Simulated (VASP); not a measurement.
Write the native input for VASP 6.6.1 that does the following.

```yaml
Task: single point
Functional: PBEsol
Potentials_or_basis: VASP PAW PBE potentials, release 64 (Hg, Pt)
Cutoff: 520 eV
k_mesh: 5 × 5 × 5
Occupations: fermi-dirac, width 0.05 eV
Spin: no spin polarisation
Dipole_correction: no
Further_INCAR_settings: ALGO = Normal; EDIFF = 1e-06; NBANDS = 37
```

The structure of Hg4Pt lies in POSCAR:

```
Hg4Pt
1.0
   -3.1707594179      3.1707594179      3.1707594179
    3.1707594179     -3.1707594179      3.1707594179
    3.1707594179      3.1707594179     -3.1707594179
Hg Pt
4 1
Direct
    0.5000000000      0.5000000000      0.5000000000
    0.5000000000      0.0000000000      0.0000000000
    0.0000000000      0.0000000000      0.5000000000
    0.0000000000      0.5000000000      0.0000000000
    0.0000000000      0.0000000000      0.0000000000
```

One way to write it, as run:

INCAR

```
  PREC = Accurate
  ENCUT = 520
  EDIFF = 1E-6
  ISMEAR = -1
  SIGMA = 0.05
  LREAL = False
  LASPH = True
  NELM = 80
  ALGO = Normal
  ISIF = 2
  LWAVE = False
  LCHARG = True
  GGA = PS
  LELF = True
  LVHAR = True
  NBANDS = 37
```

KPOINTS

```
Automatic mesh
0
Gamma
  5 5 5
```

Potentials or basis: VASP PAW PBE potentials, release 64 (Hg, Pt).

Launch:

```sh
$ cat potpaw_PBE.64/Hg/POTCAR potpaw_PBE.64/Pt/POTCAR > POTCAR
$ mpirun -np 1 vasp_std > vasp.out
```

Results of the run:

| Item | Value |
| --- | --- |
| Pressure | -3.6 GPa |
| Band gap on the k mesh | zero (band 29 reaches 2.91 eV, above the bottom of band 30 at 2.41 eV) |

Caveat: the PAW data sets were made with another functional, which shifts forces and pressure a little; spin-orbit coupling is left out, which moves the levels of the heavy elements.

Wall time 63 s on 1 thread of AMD EPYC 7R13, on a shared host, peak memory 0.23 GiB.
